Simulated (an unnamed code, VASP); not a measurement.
# CuI in two plane-wave programs

Aim: how closely do two programs agree when they are given the same cell, functional and k mesh? The cell is taken from a series of runs on this material, whose earlier steps may have relaxed, scaled, displaced or heated it; both programs get it as it stands.

Method: plane waves, with VASP 6.6.1 beside it; LDA, in the unnamed code.

## (1) Starting point

It takes space group F-43m (No. 216, cubic). Conventional cell: a = 6.032 Å, b = 6.032 Å, c = 6.032 Å, α = 90.00°, β = 90.00°, γ = 90.00°. Nearest to Cu lie 4 I at 2.61 Å. I has 4 Cu at 2.61 Å nearest. Farther neighbours and most contacts between anions are not listed.

## (2) the unnamed code: relaxation of cell and atoms, LDA

The unnamed code runs on its default PAW (the set named soft_2) files.

The relaxed volume is the usual yardstick between codes: in a stiff, nearly cubic crystal its relative difference is about their pressure difference at one cell divided by the bulk modulus.

Contents of input.yaml:

```yaml
crystal:
  lattice:
    - [0.0, 3.016, 3.016]
    - [3.016, 0.0, 3.016]
    - [3.016, 3.016, 0.0]
  atoms:
    - { symbol: Cu, position: [0.25, 0.25, 0.25] }
    - { symbol: I, position: [0.0, 0.0, 0.0] }
kpoints:
  mp_grid: { grid: [8, 8, 8] }
hamiltonian:
  xc: lda
scf:
  occupations: { method: gaussian, width: 0.02 }
output:
  forces: true
  stress: true
  eigenvalues: true
basis:
  ecutwfc: 420.0
relax:
  adjacent_minimum: "off"
  f_tol: 0.005
  max_steps: 60
  cell: { stress_tol: 0.03 }
```

Command:

```
> dft run input.yaml --threads 4 --pin off --max-ram 8192MiB --backend cpu --events-out ev --progress --plain --runs-dir out
```

Numbers of over 12 decimals in the logs are rounded to 6 here.

Output:

```text
Engine: dft, aarch64-unknown-linux-gnu
Pseudopotentials: kind: paw
Pseudopotential: Cu, paw, valence charge 19, recommended cutoff 420 eV (normal), Cu.paw
Pseudopotential: I, paw, valence charge 17, recommended cutoff 420 eV (normal), I.paw
Functional definition: SPW92
  exchange = slater_x
  correlation = pw_c
Crystal: 2 atoms, lattice volume = 54.869 Å³
Basis set: ecut = 420 eV, 1067 PW (Γ)
Bands: 22, of which v1, the nominal top of the filled ones, is band 18 counted from 1 (17 counted from 0)
Symmetry: 24 space group operations
Space group: F-43m (ITA 216), of the structure as read, at distance tolerance 3.8e-5 Å
k-points: 29 of 512 (time reversal used)
Non-local potential: Cu, projectors of the file, l = 0: 3, l = 1: 2, l = 2: 3, l = 3: 1
Non-local potential: I, projectors of the file, l = 0: 2, l = 1: 2, l = 2: 2, l = 3: 2
PAW form: soft (Blöchl's): semilocal exchange-correlation on the pseudo side does not see the compensation charge
PAW frozen core: Cu, regenerated for the run's functional, and the local potential with it (the file was generated under x = pbe(κ = 0.804, μ = 0.219515), c = pbe(β = 0.066725))
PAW frozen core: I, regenerated for the run's functional, and the local potential with it (the file was generated under x = pbe(κ = 0.804, μ = 0.219515), c = pbe(β = 0.066725))
PAW one-centre angular grid: Cu, 590 points (default); XC on 64 Gauss nodes
PAW one-centre angular grid: I, 590 points (default); XC on 64 Gauss nodes
Initial density: superposition of atomic densities (neutral atoms: chi_scale 0, normalization atom), corrected by the library's trained network
Initial wavefunctions: pseudopotential atomic-orbital guess
Functional: x = slater, c = lda
SCF iter   1: F=—  HF=-13911.746655 eV  |F-HF|=—  |Δ(HF+E_count)|=         —  Δρ=1.05e-2  dr2=2.65e-2  ethr=1.77e-3  ⟨swp⟩=6.5  Hψ=3189  notcnv=0
preconditioner: auto → none  [insulator: Δε(μ)=0.889 eV  Ē_g=8.937 eV  σ=0.020 eV  W_gap=1.00  n_scr=14 (ndim 8)  ℏωp=21.3 eV  f_vac=0.177  D(μ)=0.00/eV (n_scr^D=0)  ε∞_Penn≈6.7]
SCF iter   2: F=—  HF=-13911.751253 eV  |F-HF|=—  |Δ(HF+E_count)|=   4.60e-3  Δρ=1.10e-2  dr2=4.63e-2  ethr=7.36e-5  ⟨swp⟩=2.4  Hψ=1520  notcnv=0
SCF iter   3: F=—  HF=-13911.739650 eV  |F-HF|=—  |Δ(HF+E_count)|=   1.16e-2  Δρ=3.11e-3  dr2=2.32e-3  ethr=7.36e-5  ⟨swp⟩=2.7  Hψ=1283  notcnv=0
SCF iter   4: F=—  HF=-13911.739325 eV  |F-HF|=—  |Δ(HF+E_count)|=   3.25e-4  Δρ=6.33e-4  dr2=9.03e-5  ethr=6.43e-6  ⟨swp⟩=2.0  Hψ=1050  notcnv=0
SCF iter   5: F=—  HF=-13911.739319 eV  |F-HF|=—  |Δ(HF+E_count)|=   6.27e-6  Δρ=7.83e-5  dr2=2.33e-6  ethr=2.51e-7  ⟨swp⟩=2.0  Hψ=899  notcnv=0
SCF iter   6: F=-13911.739318 eV  HF=-13911.739318 eV  |F-HF|=7.20e-10  |Δ(HF+E_count)|=   4.25e-7  Δρ=3.86e-6  dr2=4.82e-9  ethr=2.78e-10  ⟨swp⟩=5.1  Hψ=3338  notcnv=0
SCF 1 converged in 6 iterations: F = -13911.739318 eV  dr2 = 4.82e-9
  greatest PAW one-centre occupation: 1.000 electrons in one spin orbital (limit 2), on the Cu atom at site 0 (counted from 0), in its partial waves of l = 0
relax step   1: F+E_penalty+E_count = -13911.73931832 eV  Δ(F+E_penalty+E_count) = +0.000e0 eV  max|allowed force component| = 6.014e-17 eV/Å  Δτ_max = 0.0000 Å  P = -3.904 GPa  Ω = 54.869 Å³  (6 SCF iters, dr2 threshold 1.00e-7 eV, accepted)
[...]
relax step   2: F+E_penalty+E_count = -13911.80075748 eV  Δ(F+E_penalty+E_count) = -6.144e-2 eV  max|allowed force component| = 9.469e-18 eV/Å  Δτ_max = 0.0000 Å  P = +0.178 GPa  Ω = 50.203 Å³  energy of the carried Pulay correction = +1.476e-3 eV  (7 SCF iters, dr2 threshold 2.00e-7 eV, accepted)
[...]
relax step   3: F+E_penalty+E_count = -13911.80077894 eV  Δ(F+E_penalty+E_count) = -2.146e-5 eV  max|allowed force component| = 2.537e-17 eV/Å  Δτ_max = 0.0000 Å  P = -0.034 GPa  Ω = 50.389 Å³  energy of the carried Pulay correction = +1.414e-3 eV  (5 SCF iters, dr2 threshold 7.90e-8 eV, accepted)
[...]
relax step   4: F+E_penalty+E_count = -13911.80079224 eV  Δ(F+E_penalty+E_count) = -1.331e-5 eV  max|allowed force component| = 1.713e-17 eV/Å  Δτ_max = 0.0000 Å  P = -0.000 GPa  Ω = 50.359 Å³  energy of the carried Pulay correction = +1.424e-3 eV  (5 SCF iters, dr2 threshold 2.97e-9 eV, accepted)
[...]
relax step   5: F+E_penalty+E_count = -13911.79933780 eV  Δ(F+E_penalty+E_count) = +1.454e-3 eV  max|allowed force component| = 1.952e-17 eV/Å  Δτ_max = 0.0000 Å  P = -0.001 GPa  Ω = 50.359 Å³  stress off target by 1.11e-3 GPa  SCF on the basis re-selected at this cell (its energy is not comparable with the rows above)  (7 SCF iters)
basis re-selected at this cell: Δ(F+E_penalty+E_count) = +1.454e-3 eV, ΔP = -0.001 GPa vs the last step (what re-selecting the basis moved, of the pressure what is left beyond the Pulay correction that the steps carried, after the strain that the cell walked since its last selection, with what the two solves' SCF thresholds leave and, on support functions, any second-order correction that the steps lacked; it is no m [...]
SCF converged after 7 iterations
Free energy (F): -13911.799338 eV
Harris-Foulkes:  -13911.799338 eV  (|F-HF|=5.46e-12)
Internal energy: -13911.799338 eV  (E = F + TS)
E sigma→0 (E₀):  -13911.799338 eV
Fermi energy:    9.939786 eV
--- Per-component energies (eV) ---
  E_band       = -834.270064
  E_kinetic    = 492.635780
  E_local      = -7387.543903  (includes V_loc(G=0)·N_el)
  E_nonlocal   = 320.760379
  E_hartree    = 3437.272347
  E_xc         = -215.449546
  E_vxc        = -243.034997  (∫ρ·V_xc dr)
  E_paw        = -6264.130404  (= ΣΔE_a)
  E_vpaw       = -891.632335  (= ΣTr[D̂ρ^β])
  E_aug_tail   = 0.000298  (compensation charges beyond the density's cutoff)
  E_ewald      = -4296.575163
  E_core_change = 1.230875  (= ΣΔE_core)
  E_smearing   = -0.000000  (= −TS)
  E_closure    = -0.000000  (closes the sum)
  Σ components = -13911.799338   (vs F -13911.799338, Δ=0.00e0)
--- Forces (eV/Å), atoms counted from 1 ---
  atom   1  Cu    -0.00000000    -0.00000000     0.00000000
  atom   2  I     -0.00000000    -0.00000000    -0.00000000
  max |Σ_I F_I| component: 5.09e-17 eV/Å
--- Stress (GPa, compression-positive) ---
       -0.001106      -0.000000      -0.000000
       -0.000000      -0.001106      -0.000000
       -0.000000       0.000000      -0.001106
  P = ⅓ Tr σ = -0.0011 GPa (-0.011 kbar)
--- Band table (eV; the first three rows and the last of 29) ---
  k-point 0: bands = [... 14 lower, 6.9620, 9.3293, 9.3293, 9.3293, 10.5499, 14.0883, 14.0883, 14.0883]
  k-point 1: bands = [... 14 lower, 6.9540, 8.5424, 9.1789, 9.1789, 11.2989, 14.0369, 14.3403, 14.3403]
  k-point 2: bands = [... 14 lower, 6.9493, 7.6951, 8.8545, 8.8545, 11.6376, 14.7139, 14.7139, 14.9427]
  k-point 28: bands = [... 14 lower, 6.8905, 7.0601, 7.2730, 7.6843, 13.9099, 14.1600, 15.3799, 15.5855]
--- Relaxed structure (4 steps of the walk, 4 accepted, 1 SCFs on fresh bases) ---
  F+E_penalty+E_count = -13911.79933780 eV   max|allowed force component| = 1.952e-17 eV/Å   (the final SCF, on the basis selected at the relaxed cell)
  cell:  # Å, volume = 50.3589 Å³
    - [0, 2.930997, 2.930997]
    - [2.930997, 0, 2.930997]
    - [2.930997, 2.930997, 0]
  atoms:
    - { symbol: Cu, position: [0.25, 0.25, 0.25] }
    - { symbol: I, position: [0, 0, 0] }
```

The job ended after 4.6 s (4 threads of Arm Neoverse V2, shared host; peak memory 0.38 GiB).

Reading the cycles: dr2 is the Hartree energy of the density residual (eV), the measure of convergence; HF is the Harris–Foulkes estimate of the energy, which meets the free energy F at convergence.

## (3) VASP: relaxation of cell and atoms, LDA

The same cell, functional (in two slightly different forms), mesh and smearing now go to VASP, with its own data sets.

Lines of VASP's logs that name or quote its potential files are left out.

Contents of INCAR:

```
SYSTEM = CuI
  ALGO = Normal
  EDIFF = 1E-6
  EDIFFG = -0.005
  ENCUT = 600
  GGA = CA
  IBRION = 2
  ISIF = 3
  ISMEAR = 0
  LASPH = .True.
  LCHARG = .False.
  LREAL = .False.
  LWAVE = .False.
  NELM = 60
  NSW = 80
  PREC = Accurate
  SIGMA = 0.02
```

Contents of POSCAR:

```
CuI
1.0
    0.0000000000      3.0160000000      3.0160000000
    3.0160000000      0.0000000000      3.0160000000
    3.0160000000      3.0160000000      0.0000000000
Cu I
1 1
Direct
    0.2500000000      0.2500000000      0.2500000000
    0.0000000000      0.0000000000      0.0000000000
```

Contents of KPOINTS:

```
k-points
0
Gamma
  8 8 8
  0 0 0
```

PAW data sets: Cu and I (LDA family, release 64).

Command:

```
> mpirun -np 1 vasp_std > vasp.out
```

Output:

```text
[banner, memory and clock lines left out]
POSCAR found type information on POSCAR CuI
 POSCAR found :  2 types and       2 ions
 LDA part: xc-table for (Slater(with rela. corr.)+CA(PZ))
 , standard interpolation
 POSCAR, INCAR and KPOINTS ok, starting setup
 FFT: planning ... GRIDC
 FFT: planning ... GRID_SOFT
 FFT: planning ... GRID
 WAVECAR not read
 entering main loop
N       E                     dE             d eps       ncg     rms          rms(c)
DAV:   1     0.101914413800E+03    0.10191E+03   -0.82378E+03   754   0.164E+03
DAV:   2     0.596289251067E+00   -0.10132E+03   -0.95574E+02   769   0.281E+02
DAV:   3    -0.693892916615E+01   -0.75352E+01   -0.73384E+01  1027   0.843E+01
DAV:   4    -0.719864222538E+01   -0.25971E+00   -0.25950E+00   799   0.135E+01
DAV:   5    -0.721151796334E+01   -0.12876E-01   -0.12875E-01  1161   0.360E+00    0.573E+00
DAV:   6    -0.711975881041E+01    0.91759E-01   -0.41740E+00   788   0.616E+01    0.359E+00
DAV:   7    -0.694471265575E+01    0.17505E+00   -0.93903E-01   814   0.374E+01    0.175E+00
DAV:   8    -0.694415974855E+01    0.55291E-03   -0.64382E-02  1142   0.458E+00    0.524E-01
DAV:   9    -0.694019899657E+01    0.39608E-02   -0.13027E-02   953   0.374E+00    0.276E-01
DAV:  10    -0.694018292596E+01    0.16071E-04   -0.62306E-04  1066   0.200E-01    0.207E-01
DAV:  11    -0.693996655992E+01    0.21637E-03   -0.14548E-03   962   0.135E+00    0.299E-02
DAV:  12    -0.693997180449E+01   -0.52446E-05   -0.17803E-04  1098   0.203E-01    0.441E-02
DAV:  13    -0.693997136256E+01    0.44193E-06   -0.18914E-06   693   0.111E-02
   1 F= -.69399714E+01 E0= -.69399714E+01  d E =-.693997E+01
[...]
2 F= -.69964772E+01 E0= -.69964772E+01  d E =-.565058E-01
[...]
3 F= -.69969589E+01 E0= -.69969589E+01  d E =-.569875E-01
       N       E                     dE             d eps       ncg     rms          rms(c)
DAV:   1    -0.699778944635E+01   -0.83027E-03   -0.13764E-02   754   0.321E+00    0.225E-01
DAV:   2    -0.699730069806E+01    0.48875E-03   -0.84602E-03   779   0.326E+00    0.954E-02
DAV:   3    -0.699698827966E+01    0.31242E-03   -0.17341E-03   769   0.156E+00    0.393E-02
DAV:   4    -0.699696118913E+01    0.27091E-04   -0.96107E-05   879   0.941E-02    0.135E-02
DAV:   5    -0.699695937347E+01    0.18157E-05   -0.41104E-06   939   0.609E-02    0.108E-02
DAV:   6    -0.699695848531E+01    0.88817E-06   -0.62142E-07   387   0.146E-02
   4 F= -.69969585E+01 E0= -.69969585E+01  d E =-.569871E-01
[... lines that VASP prints between these steps are left out, but for these:]
 ZBRENT: interpolating
 reached required accuracy - stopping structural energy minimisation
```

OUTCAR, selected parts (step 3):

```text
 ion  position               nearest neighbor table
   1  0.250  0.250  0.250-   2 2.61   2 2.61   2 2.61   2 2.61
   2  0.000  0.000  0.000-   1 2.61   1 2.61   1 2.61   1 2.61

----------------------------------------------------------------------------------------

  volume of cell :      54.8686

  direct lattice vectors                    reciprocal lattice vectors
     0.000000000  3.016000000  3.016000000    -0.165782493  0.165782493  0.165782493
     3.016000000  0.000000000  3.016000000     0.165782493 -0.165782493  0.165782493
     3.016000000  3.016000000  0.000000000     0.165782493  0.165782493 -0.165782493

 Following reciprocal coordinates:
            Coordinates               Weight
  0.000000  0.000000  0.000000      1.000000
  0.125000  0.000000  0.000000      8.000000
  0.250000  0.000000  0.000000      8.000000
  0.375000  0.000000  0.000000      8.000000
  0.500000  0.000000  0.000000      4.000000
  0.125000  0.125000  0.000000      6.000000
  0.250000  0.125000  0.000000     24.000000
  0.375000  0.125000  0.000000     24.000000
  0.500000  0.125000  0.000000     24.000000
 -0.375000  0.125000  0.000000     24.000000
 -0.250000  0.125000  0.000000     24.000000
 -0.125000  0.125000  0.000000     12.000000
  0.250000  0.250000  0.000000      6.000000
  0.375000  0.250000  0.000000     24.000000
  0.500000  0.250000  0.000000     24.000000
 -0.375000  0.250000  0.000000     24.000000
 -0.250000  0.250000  0.000000     12.000000
  0.375000  0.375000  0.000000      6.000000
  0.500000  0.375000  0.000000     24.000000
 -0.375000  0.375000  0.000000     12.000000
  0.500000  0.500000  0.000000      3.000000
  0.375000  0.250000  0.125000     24.000000
  0.500000  0.250000  0.125000     48.000000
 -0.375000  0.250000  0.125000     24.000000
 [... further k-points ...]
   k-points           NKPTS =     29   k-points in BZ     NKDIM =     29   number of bands    NBANDS=     13
   number of dos      NEDOS =    301   number of ions     NIONS =      2
[...]
2      -0.6487      2.00000
      3       0.9992      2.00000
      4       1.2592      2.00000
      5       2.9300      2.00000
      6       2.9508      2.00000
      7       3.1156      2.00000
      8       3.9780      2.00000
      9       4.4289      2.00000
     10       8.1766      0.00000
     11      10.2767      0.00000
     12      10.9776      0.00000
     13      12.5849      0.00000

 k-point    11 :      -0.2500    0.1250    0.0000
  band No.  band energies     occupation
      1      -8.7578      2.00000
      2      -0.0973      2.00000
      3       1.0407      2.00000
      4       1.2610      2.00000
      5       2.8929      2.00000
      6       2.9648      2.00000
      7       3.4713      2.00000
      8       4.1060      2.00000
      9       4.7797      2.00000
     10       8.3052      0.00000
     11      10.4813      0.00000
     12      10.8325      0.00000
     13      11.1083      0.00000

 k-point    12 :      -0.1250    0.1250    0.0000
  band No.  band energies     occupation
      1      -9.0070      2.00000
      2       0.5326      2.00000
      3       1.1322      2.00000
      4       1.2354      2.00000
      5       2.9009      2.00000
      6       2.9488      2.00000
      7       4.0898      2.00000
      8       4.5144      2.00000
      9       5.0965      2.00000
     10       8.0231      0.00000
     11       9.8572      0.00000
     12      10.4623      0.00000
     13      10.9394      0.00000

 k-point    13 :       0.2500    0.2500    0.0000
  band No.  band energies     occupation
      1      -8.8009      2.00000
      2       0.1136      2.00000
      3       1.1726      2.00000
      4       1.1726      2.00000
      5       2.8207      2.00000
      6       2.9891      2.00000
      7       3.9242      2.00000
      8       4.1758      2.00000
      9       4.1758      2.00000
     10       8.3766      0.00000
     11       8.7760      0.00000
     12      12.2249      0.00000
     13      12.2249      0.00000

 [... further k-points ...]

------------------------ aborting loop because EDIFF is reached ----------------------------------------

  FORCE on cell =-STRESS in cart. coord.  units (eV):
  Direction    XX          YY          ZZ          XY          YZ          ZX
  --------------------------------------------------------------------------------------
  augment    56.80922    56.80922    56.80922    -0.00001    -0.00001    -0.00001
  -------------------------------------------------------------------------------------
  Total       -0.0068071     -0.0068071     -0.0068071      0.0000000      0.0000000     -0.0000000
  in kB       -0.2159565     -0.2159565     -0.2159565      0.0000000      0.0000000     -0.0000000
  external PRESSURE =      -0.2159565 kB  Pullay stress =       0.0000000 kB

 VOLUME and BASIS-vectors are now :
 -----------------------------------------------------------------------------
  energy-cutoff  :      600.00
  volume of cell :       50.50
      direct lattice vectors                 reciprocal lattice vectors
     0.000000000  2.933771977  2.933771977    -0.170429060  0.170429060  0.170429060
     2.933771977  0.000000000  2.933771977     0.170429060 -0.170429060  0.170429060
     2.933771977  2.933771977  0.000000000     0.170429060  0.170429060 -0.170429060

 POSITION                                       TOTAL-FORCE (eV/Angst)
 -----------------------------------------------------------------------------------
      1.46689      1.46689      1.46689         0.000000      0.000000      0.000000
      0.00000      0.00000      0.00000        -0.000000     -0.000000     -0.000000
 -----------------------------------------------------------------------------------
    total drift:                               -0.000000     -0.000000     -0.000000

  FREE ENERGIE OF THE ION-ELECTRON SYSTEM (eV)
  ---------------------------------------------------
  free  energy   TOTEN  =        -6.9969584853 eV

  energy  without entropy=       -6.9969584853  energy(sigma->0) =       -6.99695849

 reached required accuracy - stopping structural energy minimisation

[... 11 further parts left out ...]
```

CONTCAR:

```
CuI
   1.00000000000000
     0.0000000000000000    2.9337719769057240    2.9337719769057240
     2.9337719769057240    0.0000000000000000    2.9337719769057240
     2.9337719769057240    2.9337719769057240    0.0000000000000000
  Cu              I
     1     1
Direct
     0.2500000000000000    0.2500000000000000    0.2500000000000000
     0.0000000000000000    0.0000000000000000    0.0000000000000000
```

## (4) Side by side

Known differences besides the potentials themselves: the two LDA forms differ slightly; the data sets hold 36 valence electrons in the unnamed code (on its default PAW (the set named soft_2) files) and 18 in VASP; the cutoff is 420 eV in the unnamed code and 600 eV in VASP; VASP's log shows a relativistic correction to its local exchange, the unnamed code's none; the unnamed code adds a Pulay correction to the stress that steers its cell, VASP none. Total energies have different zeros and are not compared.

The two programs side by side:

| quantity | unnamed code | VASP | difference |
| --- | --- | --- | --- |
| volume (Å³) | 50.36 | 50.50 | -0.28 % |
| edge a after relaxation, in the typed setting (Å) | 4.145 | 4.149 | -0.09 % |

## (5) What came out

* difference in volume (relaxation of cell and atoms, LDA): -0.28 %

The difference in volume is -0.28 % (relaxation of cell and atoms, LDA), within the 1.2 % picked in this series as the mark of a large difference, as far as the stopping tolerances let one tell. The data sets hold unlike numbers of valence electrons (36 in the unnamed code and 18 in VASP), so part of the differences may come from the potentials. How closely two codes agree says nothing of how well the functional describes the real material.

[Lines on the potential files, build, host, timing and source positions are cut from VASP's logs without a mark.]

[Logs are printed without paths, hosts, clocks, repeated set-up lines and the standing remarks that a program may print on its own settings, such as how far it seeks lower states.]

[Hosts, paths, dates, database ids (printed as entryN), source tags and the programs' standing remarks are cut or masked in the printed files.]

[VASP runs that did not converge can be left out without a line of their own.]
